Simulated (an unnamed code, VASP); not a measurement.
# Cross-check of SnPS3 between VASP and the unnamed code, part 2 of 2

Aim: how closely do two programs agree when they are given the same cell, functional and k mesh? The cell is taken from a series of runs on this material, whose earlier steps may have relaxed, scaled, displaced or heated it; both programs get it as it stands.

VASP 6.6.1 and the unnamed code.

So far: The starting structure; VASP: relaxation of cell and atoms, PBEsol.

### 3. The unnamed code: relaxation of cell and atoms, PBEsol

Level of this step: the unnamed code beside VASP: Kohn-Sham DFT, plane waves, PBEsol (unnamed code).

The unnamed code runs on its default PAW (the set named soft_2) files.

The same cell, functional and mesh now go to the unnamed code, which takes its cutoff from its data sets.

Contents of input.yaml:

```yaml
crystal:
  lattice:
    - [6.4959461548, 0.0, 0.0037787638]
    - [0.0, 7.4473981341, 0.0]
    - [-6.3027831931, 0.0, 9.1803758435]
  atoms:
    - { symbol: Sn, position: [0.8027024804, 0.3820577424, 0.5257079228] }
    - { symbol: Sn, position: [0.8027024804, 0.6179422576, 0.0257079228] }
    - { symbol: Sn, position: [0.2363391047, 0.1275649264, 0.025746587] }
    - { symbol: Sn, position: [0.2363391047, 0.8724350736, 0.525746587] }
    - { symbol: P, position: [0.8686793978, 0.8624953085, 0.6835218803] }
    - { symbol: P, position: [0.8686793978, 0.1375046915, 0.1835218803] }
    - { symbol: P, position: [0.1332304864, 0.6451040503, 0.8190638485] }
    - { symbol: P, position: [0.1332304864, 0.3548959497, 0.3190638485] }
    - { symbol: S, position: [0.0992644421, 0.0556767328, 0.6921207088] }
    - { symbol: S, position: [0.0992644421, 0.9443232672, 0.1921207088] }
    - { symbol: S, position: [0.9087607702, 0.4460783676, 0.8076655847] }
    - { symbol: S, position: [0.9087607702, 0.5539216324, 0.3076655847] }
    - { symbol: S, position: [0.7039924385, 0.9461338515, 0.7833496837] }
    - { symbol: S, position: [0.7039924385, 0.0538661485, 0.2833496837] }
    - { symbol: S, position: [0.3772108928, 0.7499381697, 0.0194695245] }
    - { symbol: S, position: [0.3772108928, 0.2500618303, 0.5194695245] }
    - { symbol: S, position: [0.6283129097, 0.7471898088, 0.4859874581] }
    - { symbol: S, position: [0.6283129097, 0.2528101912, 0.9859874581] }
    - { symbol: S, position: [0.2866070774, 0.5640225003, 0.7106668017] }
    - { symbol: S, position: [0.2866070774, 0.4359774997, 0.2106668017] }
kpoints:
  mp_grid: { grid: [4, 4, 4] }
hamiltonian:
  xc: pbesol
scf:
  occupations: { method: fixed }
output:
  forces: true
  stress: true
  eigenvalues: true
relax:
  adjacent_minimum: "off"
  f_tol: 0.001
  max_steps: 60
  cell: { stress_tol: 0.01 }
```

Started as:

```sh
> dft run input.yaml --threads 16 --pin off --max-ram 61440MiB --backend cuda --events-out ev --progress --plain --runs-dir out
```

Numbers of over 12 decimals in the logs are rounded to 6 here.

What it wrote:

```text
Engine: dft, aarch64-unknown-linux-gnu
Pseudopotentials: kind: paw
Pseudopotential: Sn, paw, valence charge 14, recommended cutoff 420 eV (normal), Sn.paw
Pseudopotential: P, paw, valence charge 5, recommended cutoff 420 eV (normal), P.paw
Pseudopotential: S, paw, valence charge 6, recommended cutoff 420 eV (normal), S.paw
Functional definition: PBEsol
  exchange = pbesol_x
  correlation = pbesol_c
device memory: the entry about to start is reckoned to put 10.6 GiB on a device that reports 182.5 GiB free
GPU FFT provider: cuFFT
GPU libraries: cuBLAS 13.8.1, cuFFT 12.4.0, cuSOLVER 12.3.2
GPU matrix products: emulated (plane waves: as basis.precision tells), large ones in fixed point in workspaces of 1.00 GiB
Crystal: 20 atoms, lattice volume = 444.305 Å³
Basis set: ecut = 420 eV, 8685 PW (Γ), exchange–correlation on 90×100×150 points (8 copies of the dense FFT grid, shifted against one another)
Bands: 94, of which v1, the nominal top of the filled ones, is band 74 counted from 1 (73 counted from 0)
Symmetry: 2 space group operations
Space group: Pc (ITA 7), of the structure as read, at distance tolerance 7.6e-5 Å
k-points: 30 of 64 (time reversal used)
Non-local potential: Sn, projectors of the file, l = 0: 2, l = 1: 2, l = 2: 2, l = 3: 2
Non-local potential: P, projectors of the file, l = 0: 2, l = 1: 2, l = 2: 2
Non-local potential: S, projectors of the file, l = 0: 2, l = 1: 2, l = 2: 2
PAW form: soft (Blöchl's): semilocal exchange-correlation on the pseudo side does not see the compensation charge
PAW frozen core: Sn, regenerated for the run's functional, and the local potential with it (the file was generated under x = pbe(κ = 0.804, μ = 0.219515), c = pbe(β = 0.066725))
PAW frozen core: P, regenerated for the run's functional, and the local potential with it (the file was generated under x = pbe(κ = 0.804, μ = 0.219515), c = pbe(β = 0.066725))
PAW frozen core: S, regenerated for the run's functional, and the local potential with it (the file was generated under x = pbe(κ = 0.804, μ = 0.219515), c = pbe(β = 0.066725))
PAW one-centre angular grid: Sn, 590 points (default); XC on 64 Gauss nodes
PAW one-centre angular grid: P, 110 points (default); XC on 64 Gauss nodes
PAW one-centre angular grid: S, 110 points (default); XC on 64 Gauss nodes
Initial density: superposition of atomic densities (neutral atoms: chi_scale 0, normalization atom), corrected by the library's trained network
Initial wavefunctions: pseudopotential atomic-orbital guess
GPU buffer pool allocated for 168750 grid points (all kernels)
GPU transforms: local potential and band sums: pruned to the plane-wave sphere, on 45×50×75
Functional: x = pbesol(κ = 0.804, μ = 0.123457), c = pbesol(β = 0.046)
SCF iter   1: F=—  HF=-37385.678088 eV  |F-HF|=—  |Δ(HF+E_count)|=         —  Δρ=4.53e-3  dr2=1.30e-1  ethr=1.77e-3  ⟨swp⟩=6.0  Hψ=11249  notcnv=0  defer=534
preconditioner: auto → Resta (q_TF=auto, 2.272 Å⁻¹)  ε∞=3.6  [insulator: Δε(μ)=1.604 eV  Ē_g=13.360 eV  n_scr=92 (ndim 8)  ℏωp=21.4 eV  f_vac=0.005  ε∞_Penn≈3.6]
SCF iter   2: F=—  HF=-37385.638459 eV  |F-HF|=—  |Δ(HF+E_count)|=   3.96e-2  Δρ=1.86e-3  dr2=1.79e-2  ethr=8.78e-5  ⟨swp⟩=2.7  Hψ=4527  notcnv=0  defer=540
SCF iter   3: F=—  HF=-37385.637626 eV  |F-HF|=—  |Δ(HF+E_count)|=   8.32e-4  Δρ=5.90e-4  dr2=1.51e-3  ethr=1.21e-5  ⟨swp⟩=2.8  Hψ=4656  notcnv=0  defer=540
SCF iter   4: F=—  HF=-37385.638070 eV  |F-HF|=—  |Δ(HF+E_count)|=   4.44e-4  Δρ=1.94e-4  dr2=2.14e-4  ethr=1.02e-6  ⟨swp⟩=2.3  Hψ=4032  notcnv=0  defer=540
SCF iter   5: F=—  HF=-37385.637935 eV  |F-HF|=—  |Δ(HF+E_count)|=   1.35e-4  Δρ=4.91e-5  dr2=1.33e-5  ethr=1.45e-7  ⟨swp⟩=2.1  Hψ=3880  notcnv=0  defer=540
SCF iter   6: F=—  HF=-37385.637893 eV  |F-HF|=—  |Δ(HF+E_count)|=   4.20e-5  Δρ=1.48e-5  dr2=1.66e-6  ethr=8.99e-9  ⟨swp⟩=2.8  Hψ=5345  notcnv=0  defer=540
SCF iter   7: F=—  HF=-37385.637893 eV  |F-HF|=—  |Δ(HF+E_count)|=   2.95e-7  Δρ=4.77e-6  dr2=1.58e-7  ethr=1.12e-9  ⟨swp⟩=2.7  Hψ=4784  notcnv=0  defer=540
SCF iter   8: F=-37385.637893 eV  HF=-37385.637893 eV  |F-HF|=1.86e-8  |Δ(HF+E_count)|=   1.24e-7  Δρ=1.83e-6  dr2=3.23e-8  ethr=6.76e-11  ⟨swp⟩=16.0  Hψ=19093  notcnv=0
SCF 1 converged in 8 iterations: F = -37385.637893 eV  dr2 = 3.23e-8
  greatest PAW one-centre occupation: 0.993 electrons in one spin orbital (limit 2), on the Sn atom at site 3 (counted from 0), in its partial waves of l = 2
relax step   1: F+E_penalty+E_count = -37385.63789328 eV  Δ(F+E_penalty+E_count) = +0.000e0 eV  max|allowed force component| = 3.587e-3 eV/Å  Δτ_max = 0.0000 Å  P = -0.003 GPa  Ω = 444.305 Å³  (8 SCF iters, dr2 threshold 1.00e-7 eV, accepted)
device memory: the entry about to start is reckoned to put 10.2 GiB (of the 10.6 GiB reckoned in all, the device holds 0.4 GiB already) on a device that reports 182.1 GiB free
GPU FFT provider: cuFFT
GPU libraries: cuBLAS 13.8.1, cuFFT 12.4.0, cuSOLVER 12.3.2
[...]
relax step   6: F+E_penalty+E_count = -37385.63791482 eV  Δ(F+E_penalty+E_count) = +1.009e-5 eV  max|allowed force component| = 9.032e-4 eV/Å  Δτ_max = 0.0000 Å  P = +0.000 GPa  Ω = 444.231 Å³  stress off target by 2.04e-3 GPa  SCF on the basis re-selected at this cell (its energy is not comparable with the rows above)  (7 SCF iters)
basis re-selected at this cell: Δ(F+E_penalty+E_count) = +1.009e-5 eV, ΔP = -0.000 GPa vs the last step (what re-selecting the basis moved, of the pressure what is left beyond the Pulay correction that the steps carried, after the strain that the cell walked since its last selection, with what the two solves' SCF thresholds leave and, on support functions, any second-order correction that the steps lacked; it is no m [...]
SCF converged after 7 iterations
Free energy (F): -37385.637915 eV
Harris-Foulkes:  -37385.637915 eV  (|F-HF|=1.46e-11)
Internal energy: -37385.637915 eV  (E = F + TS)
E sigma→0 (E₀):  -37385.637915 eV
Fermi energy:    6.303892 eV
--- Per-component energies (eV) ---
  E_band       = -537.327471
  E_kinetic    = 2312.547658
  E_local      = -6319.444608  (includes V_loc(G=0)·N_el)
  E_nonlocal   = 352.774916
  E_hartree    = 3140.214394
  E_xc         = -2921.071153
  E_vxc        = -1685.132314  (∫ρ·V_xc dr)
  E_paw        = -25467.812723  (= ΣΔE_a)
  E_vpaw       = -1478.501921  (= ΣTr[D̂ρ^β])
  E_aug_tail   = 0.000031  (compensation charges beyond the density's cutoff)
  E_ewald      = -8484.913565
  E_core_change = 2.067135  (= ΣΔE_core)
  E_smearing   = -0.000000  (= −TS)
  E_closure    = 0.000000  (closes the sum)
  Σ components = -37385.637915   (vs F -37385.637915, Δ=0.00e0)
--- Forces (eV/Å), atoms counted from 1 ---
  atom   1  Sn     0.00071185     0.00009870    -0.00021761
  atom   2  Sn     0.00071185    -0.00009870    -0.00021761
  atom   3  Sn     0.00011765    -0.00024283    -0.00020446
  atom   4  Sn     0.00011765     0.00024283    -0.00020446
  atom   5  P      0.00062305    -0.00042237     0.00056437
  atom   6  P      0.00062305     0.00042237     0.00056437
  atom   7  P     -0.00005079    -0.00012964    -0.00090321
  atom   8  P     -0.00005079     0.00012964    -0.00090321
  atom   9  S      0.00003779     0.00002918    -0.00019566
  atom  10  S      0.00003779    -0.00002918    -0.00019566
  atom  11  S     -0.00027310     0.00029613     0.00042548
  atom  12  S     -0.00027310    -0.00029613     0.00042548
  atom  13  S     -0.00010608     0.00015978     0.00026474
  atom  14  S     -0.00010608    -0.00015978     0.00026474
  atom  15  S     -0.00040875     0.00036512     0.00049328
  atom  16  S     -0.00040875    -0.00036512     0.00049328
  atom  17  S     -0.00023901    -0.00000140    -0.00021538
  atom  18  S     -0.00023901     0.00000140    -0.00021538
  atom  19  S     -0.00041262    -0.00017448    -0.00001147
  atom  20  S     -0.00041262     0.00017448    -0.00001147
  max |Σ_I F_I| component: 1.71e-7 eV/Å
--- Stress (GPa, compression-positive) ---
        0.001473       0.000000       0.000015
        0.000000      -0.002037       0.000000
        0.000015       0.000000       0.001655
  P = ⅓ Tr σ = 0.0004 GPa (0.004 kbar)
--- Band table (eV; the first three rows and the last of 30) ---
  k-point 0: bands = [... 70 lower, 5.6147, 5.9426, 5.9456, 6.0717, 8.1909, 8.4620, 8.7730, 8.8070, ... 16 higher]
  k-point 1: bands = [... 70 lower, 5.5731, 5.7746, 5.9378, 6.0384, 8.3798, 8.6181, 8.8725, 8.9046, ... 16 higher]
  k-point 2: bands = [... 70 lower, 5.6976, 5.6976, 5.9189, 5.9189, 8.6372, 8.6372, 8.8522, 8.8522, ... 16 higher]
  k-point 29: bands = [... 70 lower, 5.5255, 5.5255, 5.9524, 5.9524, 8.7871, 8.7871, 8.9794, 8.9794, ... 16 higher]
--- Relaxed structure (5 steps of the walk, 5 accepted, 1 SCFs on fresh bases) ---
  F+E_penalty+E_count = -37385.63791482 eV   max|allowed force component| = 9.032e-4 eV/Å   (the final SCF, on the basis selected at the relaxed cell)
  cell:  # Å, volume = 444.2315 Å³
    - [6.496843, 0, 0.00395699]
    - [0, 7.446449, 4.348289408288134e-19]
    - [-6.303401, 5.938208959773017e-19, 9.178593]
  atoms:
    - { symbol: Sn, position: [0.802693, 0.382104, 0.525646] }
    - { symbol: Sn, position: [0.802693, 0.617896, 0.025646] }
    - { symbol: Sn, position: [0.236364, 0.127320, 0.025683] }
    - { symbol: Sn, position: [0.236364, 0.872680, 0.525683] }
    - { symbol: P, position: [0.868669, 0.862422, 0.683522] }
    - { symbol: P, position: [0.868669, 0.137578, 0.183522] }
    - { symbol: P, position: [0.133241, 0.645007, 0.819079] }
    - { symbol: P, position: [0.133241, 0.354993, 0.319079] }
    - { symbol: S, position: [0.099186, 0.055670, 0.692125] }
    - { symbol: S, position: [0.099186, 0.944330, 0.192125] }
    - { symbol: S, position: [0.908833, 0.445963, 0.807714] }
    - { symbol: S, position: [0.908833, 0.554037, 0.307714] }
    - { symbol: S, position: [0.704066, 0.945958, 0.783430] }
    - { symbol: S, position: [0.704066, 0.054042, 0.283430] }
    - { symbol: S, position: [0.377396, 0.749834, 0.019531] }
    - { symbol: S, position: [0.377396, 0.250166, 0.519531] }
    - { symbol: S, position: [0.628151, 0.747179, 0.485921] }
    - { symbol: S, position: [0.628151, 0.252821, 0.985921] }
    - { symbol: S, position: [0.286499, 0.563891, 0.710650] }
    - { symbol: S, position: [0.286499, 0.436109, 0.210650] }
```

It took 9.4 s on 1 × NVIDIA GB200 with 16 threads of Arm Neoverse V2, shared host; peak memory 1.2 GiB.

### 4. Side by side

Known differences besides the potentials themselves: fixed occupations in the unnamed code, narrow Gaussian smearing in VASP; the cutoff is 420 eV in the unnamed code and 500 eV in VASP; the unnamed code makes its cores anew for this functional, VASP keeps those of its PBE data sets; the unnamed code adds a Pulay correction to the stress that steers its cell, VASP none. Total energies have different zeros and are not compared.

Both answers:

| quantity | unnamed code | VASP | difference |
| --- | --- | --- | --- |
| volume (Å³) | 444.23 | 443.79 | +0.10 % |
| edge a after relaxation, in the typed setting (Å) | 6.497 | 6.493 | +0.06 % |
| edge b after relaxation, in the typed setting (Å) | 7.446 | 7.445 | +0.02 % |
| edge c after relaxation, in the typed setting (Å) | 11.135 | 11.132 | +0.02 % |

### 5. What came out

| Quantity | Value |
| --- | --- |
| difference in volume (relaxation of cell and atoms, PBEsol) | 0.099 % |

What this shows: The difference in volume is 0.099 % (relaxation of cell and atoms, PBEsol), within the 1.2 % picked in this series as the mark of a large difference, as far as the stopping tolerances let one tell. How closely two codes agree says nothing of how well the functional describes the real material.

[Lines on the potential files, build, host, timing and source positions are cut from VASP's logs without a mark.]

[Logs are printed without paths, hosts, clocks, repeated set-up lines and the standing remarks that a program may print on its own settings, such as how far it seeks lower states.]

[Hosts, paths, dates, database ids (printed as entryN), source tags and the programs' standing remarks are cut or masked in the printed files.]

[VASP runs that did not converge can be left out without a line of their own.]
